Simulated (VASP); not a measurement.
# BiTeBr (P3m1) in VASP: further runs

Runs on BiTeBr. Level: r2SCAN. Tasks: single point.

All numbers are computed with VASP 6.6.1; they aren't measurements. Logs are shortened: lines on timing, memory, paths and dates and some standing lists are left out, and cuts for length are marked.

### 1 The cell of the first run

Symmetry: P3m1, No. 156, trigonal system. Conventional cell: a = 4.167 Å, b = 4.167 Å, c = 6.582 Å, α = 90.00°, β = 90.00°, γ = 120.00°. Within 3.9 Å of Bi (site symmetry 3m) lie 3 Te at 2.93 Å and 3 Br at 3.00 Å. Te (site symmetry 3m) has 3 Bi at 2.93 Å and 3 Br at 3.93 Å within 4.0 Å. Br (site symmetry 3m) has 3 Bi at 3.00 Å and 3 Te at 3.93 Å within 4.0 Å.

### 2 Single point, r2SCAN (strained)

File POSCAR:

```
BiTeBr
1.0
    4.1668472694      0.0000000000      0.0000000000
   -2.0834236347      3.6085955889      0.0000000000
    0.0000000000      0.0000000000      6.5822316932
Bi Te Br
1 1 1
Direct
    0.0000000000      0.0000000000      0.0061479500
    0.3333333300      0.6666666700      0.2609319900
    0.6666666700      0.3333333300      0.7329200600
```

File INCAR.step1:

```
PREC     = Accurate       # precision mode
ENCUT    = 520            # plane-wave cutoff, eV
ISMEAR   = 0              # smearing method
SIGMA    = 0.02           # smearing width, eV
LREAL    = F              # projectors in reciprocal space
LASPH    = T              # aspherical terms in the spheres
NELM     = 100            # most SCF steps
NBANDS   = 21             # bands
GGA      = PE             # functional
ALGO     = Normal         # electronic algorithm
EDIFF    = 1E-4           # SCF threshold, eV
LWAVE    = T              # write WAVECAR
LCHARG   = F              # write CHGCAR
```

File INCAR.step2:

```
PREC     = Accurate       # precision mode
ENCUT    = 520            # plane-wave cutoff, eV
EDIFF    = 1E-6           # SCF threshold, eV
ISMEAR   = 0              # smearing method
SIGMA    = 0.02           # smearing width, eV
LREAL    = F              # projectors in reciprocal space
LASPH    = T              # aspherical terms in the spheres
NELM     = 100            # most SCF steps
ALGO     = Normal         # electronic algorithm
ISIF     = 2              # what is computed and relaxed
LWAVE    = F              # write WAVECAR
LCHARG   = T              # write CHGCAR
METAGGA  = R2SCAN         # meta-GGA
LMIXTAU  = T            
LELF     = T              # ELF
LVHAR    = T            
NBANDS   = 21             # bands
ISTART   = 1
```

File KPOINTS:

```
regular mesh
0
Gamma
  9 9 4
```

Potentials or basis: VASP PAW PBE potentials, release 64 (Bi_d, Te, Br).

Launch:

```
> cat potpaw_PBE.64/Bi_d/POTCAR potpaw_PBE.64/Te/POTCAR potpaw_PBE.64/Br/POTCAR > POTCAR
> cp INCAR.step1 INCAR
> mpirun -np 1 vasp_std > vasp.out
> cp INCAR.step2 INCAR
> mpirun -np 1 vasp_std > vasp.out
```

OUTCAR:

```text
PREC = Accurate
   ENCUT = 520
   EDIFF = 1E-6
   ISMEAR = 0
   LREAL = F
   LASPH = T
   NELM = 100
   ISIF = 2
   METAGGA = R2SCAN
   ISTART = 1

 ion  position               nearest neighbor table
   1  0.000  0.000  0.006-   2 2.93   2 2.93   2 2.93   3 3.00   3 3.00   3 3.00
   2  0.333  0.667  0.261-   1 2.93   1 2.93   1 2.93
   3  0.667  0.333  0.733-   1 3.00   1 3.00   1 3.00

  LATTYP: Found a hexagonal cell.
 ALAT       =     4.1668472694
 C/A-ratio  =     1.5796671362

  Lattice vectors:

 A1 = (   4.1668472694,   0.0000000000,   0.0000000000)
 A2 = (  -2.0834236347,   3.6085955889,   0.0000000000)
 A3 = (   0.0000000000,   0.0000000000,   6.5822316932)

Analysis of symmetry for initial positions (statically):
=====================================================================
 Subroutine PRICEL returns:
 Original cell was already a primitive cell.

 Routine SETGRP: Setting up the symmetry group for a
 hexagonal supercell.

 Subroutine GETGRP returns: Found  6 space group operations
 (whereof  6 operations were pure point group operations)
 out of a pool of 24 trial point group operations.

The static configuration has the point symmetry C_3v.

Analysis of symmetry for dynamics (positions and initial velocities):
=====================================================================
 Subroutine PRICEL returns:
 Original cell was already a primitive cell.

 Routine SETGRP: Setting up the symmetry group for a
 hexagonal supercell.

 Subroutine GETGRP returns: Found  6 space group operations
 (whereof  6 operations were pure point group operations)
 out of a pool of 24 trial point group operations.

The dynamic configuration has the point symmetry C_3v.

 Subroutine INISYM returns: Found  6 space group operations
 (whereof  6 operations are pure point group operations),
 and found     1 'primitive' translations

----------------------------------------------------------------------------------------

                                     Primitive cell

  volume of cell :      98.9735

  direct lattice vectors                    reciprocal lattice vectors
     4.166847269  0.000000000  0.000000000     0.239989598  0.138558059  0.000000000
    -2.083423635  3.608595589  0.000000000     0.000000000  0.277116118  0.000000000
     0.000000000  0.000000000  6.582231693     0.000000000  0.000000000  0.151924157

  length of vectors
[... 82 lines left out ...]
   ENCUT  =  520.0 eV  38.22 Ry    6.18 a.u.   7.75  7.75 12.24*2*pi/ulx,y,z
   NELM   =    100;   NELMIN=  2; NELMDL=  0     # of ELM steps
   EDIFF  = 0.1E-05   stopping-criterion for ELM
   LREAL  =      F    real-space projection
   EDIFFG = 0.1E-04   stopping-criterion for IOM
   NSW    =      0    number of steps for IOM
   IBRION =     -1    ionic relax: 0-MD 1-quasi-New 2-CG
   NFREE  =      0    steps in history (QN), initial steepest desc. (CG)
   ISIF   =      2    stress and relaxation
   ISYM   =      2    0-nonsym 1-usesym 2-fastsym
   POTIM  = 0.5000    time-step for ionic-motion
   TEBEG  =    0.0;   TEEND  =   0.0 temperature during run
   PSTRESS=    0.0 pullay stress
   NELECT =      28.0000    total number of electrons
   NUPDOWN=      -1.0000    fix difference up-down
   EMIN   =  10.00;   EMAX   =-10.00  energy-range for DOS
   EFERMI =   0.00;   METHOD = LEGACY
   ISMEAR =     0;   SIGMA  =   0.02  broadening in eV -4-tet -1-fermi 0-gaus
   EFERMI_NEDOS =   21; number of points for ismear=-14 and -15
   IALGO  =     38    algorithm
   IMIX   =      4    mixing-type and parameters
     AMIX     =   0.40;   BMIX     =  1.00
     AMIX_MAG =   1.60;   BMIX_MAG =  1.00
  volume/ion in A,a.u.               =      32.99       222.64
  Fermi-wavevector in a.u.,A,eV,Ry     =   1.074701  2.030891 15.714502  1.154983
  Thomas-Fermi vector in A             =   2.210537
   LORBIT       =      0    0 simple, 1 ext, 2 COOP (PROOUT), +10 PAW based schemes
   METAGGA = R2SCAN    functional components
   LHFCALC =     F    Hartree Fock is set to
   AEXX    =    0.0000 exact exchange contribution
   IVDW    =     0    specifies the selected vdW correction
   LEPSILON=     F    determine dielectric tensor
   LRPA    =     F    only Hartree local field effects (RPA)
 non-spin polarized calculation
 Gauss-broadening in eV      SIGMA  =   0.02
  energy-cutoff  :      520.00
  volume of cell :       98.97
 maximum number of plane-waves:      2683
 NGX is ok and might be reduce to    32
   NGX = 15   NGY = 15   NGZ = 25

 number of electron      28.0000004 magnetization

 Free energy of the ion-electron system (eV)
  ---------------------------------------------------
  ext. energy  EPLUGINS =         0.00000000
  ---------------------------------------------------
  free energy    TOTEN  =       -98.68327374 eV

  energy without entropy =      -98.68327374  energy(sigma->0) =      -98.68327374

 E-fermi :   4.1187     XC(G=0):  -9.4131

 val. band max:        4.0159083229   @ k =   0.0000   0.0000   0.5000
 cond. band min:       5.5879607780   @ k =   0.0000   0.0000   0.5000
 fundamental gap:      1.5720524551
 Fermi energy:         4.1187091064

 k-point     1 :       0.0000    0.0000    0.0000
  band No.  band energies     occupation
      1     -19.3886      2.00000
      2     -19.3886      2.00000
      3     -19.3625      2.00000
      4     -19.3572      2.00000
      5     -19.3572      2.00000
      6     -11.5418      2.00000
[... 565 lines left out ...]
     20      12.2272      0.00000
     21      12.7964      0.00000

 [... further k-points ...]

------------------------ aborting loop because EDIFF is reached ----------------------------------------

  FORCE on cell =-STRESS in cart. coord.  units (eV):
  Direction    XX          YY          ZZ          XY          YZ          ZX
  --------------------------------------------------------------------------------------
  -------------------------------------------------------------------------------------
  Total        3.4541045      3.4541045      3.3542077     -0.0000000      0.0000000      0.0000000
  in kB       55.9148414     55.9148414     54.2977179     -0.0000000      0.0000000      0.0000000
  external PRESSURE =      55.3758002 kB  Pullay stress =       0.0000000 kB

 VOLUME and BASIS-vectors are now :
 -----------------------------------------------------------------------------
  energy-cutoff  :      520.00
  volume of cell :       98.97
      direct lattice vectors                 reciprocal lattice vectors
     4.166847269  0.000000000  0.000000000     0.239989598  0.138558059  0.000000000
    -2.083423635  3.608595589  0.000000000     0.000000000  0.277116118  0.000000000
     0.000000000  0.000000000  6.582231693     0.000000000  0.000000000  0.151924157

 POSITION                                       TOTAL-FORCE (eV/Angst)
 -----------------------------------------------------------------------------------
      0.00000      0.00000      0.04047        -0.000000      0.000000     -0.405670
     -0.00000      2.40573      1.71751        -0.000000      0.000000      0.989068
      2.08342      1.20287      4.82425         0.000000     -0.000000     -0.583397
 -----------------------------------------------------------------------------------
    total drift:                               -0.000008      0.000005      0.000224

  FREE ENERGIE OF THE ION-ELECTRON SYSTEM (eV)
  ---------------------------------------------------
  free  energy   TOTEN  =       -98.6832737389 eV

  energy  without entropy=      -98.6832737389  energy(sigma->0) =      -98.68327374
```

It took 3.6 min on 1 thread of Intel Xeon Platinum 8259CL at 2.50GHz (Skylake/Cascade Lake), shared host; peak memory 0.29 GiB.

Results:

```yaml
Free_energy: -98.6833 eV
Pressure: 5.5 GPa
Largest_force: 0.989 eV/Å
Band_gap_on_the_k_mesh: 1.57 eV
```

Forces in eV/Å, atoms in the order of the input:
```
Bi   0.000  0.000 -0.406
Te   0.000  0.000  0.989
Br   0.000  0.000 -0.583
```

Caveat: the cell differs from its parent crystal (strained); the cell stands under pressure; the PAW data sets were made with another functional, which shifts forces and pressure a little; spin-orbit coupling is left out, which moves the levels of the heavy elements; an odd mesh through Γ misses points on the zone boundary, where band edges can lie.

### 3 Single point, r2SCAN (strained)

File POSCAR:

```
BiTeBr
1.0
    4.5085574476      0.0000000000      0.0000000000
   -2.2542787238      3.9045252840      0.0000000000
    0.0000000000      0.0000000000      7.1220200318
Bi Te Br
1 1 1
Direct
    0.0000000000      0.0000000000      0.0061479500
    0.3333333300      0.6666666700      0.2609319900
    0.6666666700      0.3333333300      0.7329200600
```

File INCAR.step1:

```
SYSTEM = BiTeBr
PREC = Accurate ; ENCUT = 520
ISMEAR = 0 ; SIGMA = 0.02
LREAL = .FALSE. ; LASPH = .TRUE.
NELM = 100 ; NBANDS = 21
GGA = PE ; ALGO = Normal
EDIFF = 1E-4 ; LWAVE = .TRUE.
LCHARG = .FALSE.
```

File INCAR.step2:

```
SYSTEM = BiTeBr
PREC = Accurate ; ENCUT = 520
EDIFF = 1E-7 ; ISMEAR = 0
SIGMA = 0.02 ; LREAL = .FALSE.
LASPH = .TRUE. ; NELM = 100
ALGO = Normal ; ISIF = 2
LWAVE = .FALSE. ; LCHARG = .FALSE.
METAGGA = R2SCAN ; LMIXTAU = .TRUE.
NBANDS = 21 ; ISTART = 1
```

File KPOINTS:

```
regular mesh
0
G
  9 9 4
  0 0 0
```

Potentials or basis: VASP PAW PBE potentials, release 64 (Bi_d, Te, Br).

Launch:

```
> cat potpaw_PBE.64/Bi_d/POTCAR potpaw_PBE.64/Te/POTCAR potpaw_PBE.64/Br/POTCAR > POTCAR
> cp INCAR.step1 INCAR
> mpirun -np 1 vasp_std > vasp.out
> cp INCAR.step2 INCAR
> mpirun -np 1 vasp_std > vasp.out
```

OUTCAR:

```text
SYSTEM = BiTeBr
   PREC = Accurate
   ENCUT = 520
   EDIFF = 1E-7
   ISMEAR = 0
   LREAL = .FALSE.
   LASPH = .TRUE.
   NELM = 100
   ISIF = 2
   METAGGA = R2SCAN
   ISTART = 1

 ion  position               nearest neighbor table
   1  0.000  0.000  0.006-   2 3.17   2 3.17   2 3.17   3 3.25   3 3.25   3 3.25
   2  0.333  0.667  0.261-   1 3.17   1 3.17   1 3.17
   3  0.667  0.333  0.733-   1 3.25   1 3.25   1 3.25

  LATTYP: Found a hexagonal cell.
 ALAT       =     4.5085574476
 C/A-ratio  =     1.5796671362
[... 770 lines left out ...]

  FORCE on cell =-STRESS in cart. coord.  units (eV):
  Direction    XX          YY          ZZ          XY          YZ          ZX
  --------------------------------------------------------------------------------------
  -------------------------------------------------------------------------------------
  Total       -3.2401826     -3.2401826     -3.2011206      0.0000000     -0.0000000      0.0000000
  in kB      -41.4067393    -41.4067393    -40.9075608      0.0000000     -0.0000000      0.0000000
  external PRESSURE =     -41.2403465 kB  Pullay stress =       0.0000000 kB

 VOLUME and BASIS-vectors are now :
 -----------------------------------------------------------------------------
  energy-cutoff  :      520.00
  volume of cell :      125.37
      direct lattice vectors                 reciprocal lattice vectors
     4.508557448  0.000000000  0.000000000     0.221800434  0.128056540  0.000000000
    -2.254278724  3.904525284  0.000000000     0.000000000  0.256113081  0.000000000
     0.000000000  0.000000000  7.122020032     0.000000000  0.000000000  0.140409602

 POSITION                                       TOTAL-FORCE (eV/Angst)
 -----------------------------------------------------------------------------------
      0.00000      0.00000      0.04379        -0.000000      0.000000      0.460084
     -0.00000      2.60302      1.85836         0.000000      0.000000     -0.987460
      2.25428      1.30151      5.21987        -0.000000     -0.000000      0.527376
 -----------------------------------------------------------------------------------
    total drift:                               -0.000008      0.000005     -0.000087

  FREE ENERGIE OF THE ION-ELECTRON SYSTEM (eV)
  ---------------------------------------------------
  free  energy   TOTEN  =       -98.6324288578 eV

  energy  without entropy=      -98.6324288578  energy(sigma->0) =      -98.63242886
```

Run time: 6.7 min. Hardware: 1 thread of Intel Xeon Platinum 8259CL at 2.50GHz (Skylake/Cascade Lake), shared host; peak memory 0.36 GiB.

Results:

* Free energy: -98.6324 eV
* Pressure: -4.1 GPa
* Largest force: 0.987 eV/Å
* Band gap on the k mesh: 1.51 eV

Forces on the atoms (eV/Å):
```
Bi   0.000  0.000  0.460
Te   0.000  0.000 -0.987
Br   0.000  0.000  0.527
```

Caveat: the cell differs from its parent crystal (strained); the cell stands under tension; the PAW data sets were made with another functional, which shifts forces and pressure a little; spin-orbit coupling is left out, which moves the levels of the heavy elements; an odd mesh through Γ misses points on the zone boundary, where band edges can lie.
